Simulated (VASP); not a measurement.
# SnSe in VASP 6.6.1, single-point calculation

INCAR

```
NBANDS = 17
LREAL = .FALSE.
PREC = Accurate
ISMEAR = -1
IBRION = -1
ISIF = 2
NELM = 56
LASPH = .TRUE.
ENCUT = 520
EDIFF = 1E-7
GGA = PE
LCHARG = .FALSE.
SIGMA = 0.02
LWAVE = .FALSE.
NSW = 0
```

KPOINTS

```
KPOINTS created by Atomic Simulation Environment
0
Gamma
8 8 8
0 0 0
```

POSCAR

```
Sn Se
 1.0000000000000000
     3.1377160000000002    0.0000000000000000    2.9603109999999999
     0.0000000000000000    3.1377160000000002    2.9603109999999999
     3.1377160000000002    3.1377160000000002    0.0000000000000000
 Sn  Se
   1   1
Cartesian
  0.0000000000000000  0.0000000000000000  0.0000000000000000
  3.1377160000000002  3.1377160000000002  2.9603109999999999
```

The recommended PBE PAW datasets give the neutral cell 20 valence electrons.

Command

```
mpirun -np 1 vasp_std
```

Predict the outcome of this run.

VASP stopped before the first electronic step.

Standard output (part)

```
|     EEEEEEE  RRRRRR   RRRRRR   OOOOOOO  RRRRRR      ###     ###     ###     |
|     E        R     R  R     R  O     O  R     R     ###     ###     ###     |
|     E        R     R  R     R  O     O  R     R     ###     ###     ###     |
|     EEEEE    RRRRRR   RRRRRR   O     O  RRRRRR       #       #       #      |
|     E        R    R   R    R   O     O  R    R      ###     ###     ###     |
|     EEEEEEE  R     R  R     R  OOOOOOO  R     R     ###     ###     ###     |
|     ERROR: the triple product of the basis vectors is negative exchange     |
|     two basis vectors                                                       |
|       ---->  I REFUSE TO CONTINUE WITH THIS SICK JOB ... BYE!!! <----       |
```

The fault: left-handed cell vectors.

The VASP run behind this (2 atoms in its input) lasted 0.8 s of wall time on one MPI rank of Intel Xeon Platinum 8488C. The host was shared with other jobs, which can slow a run.
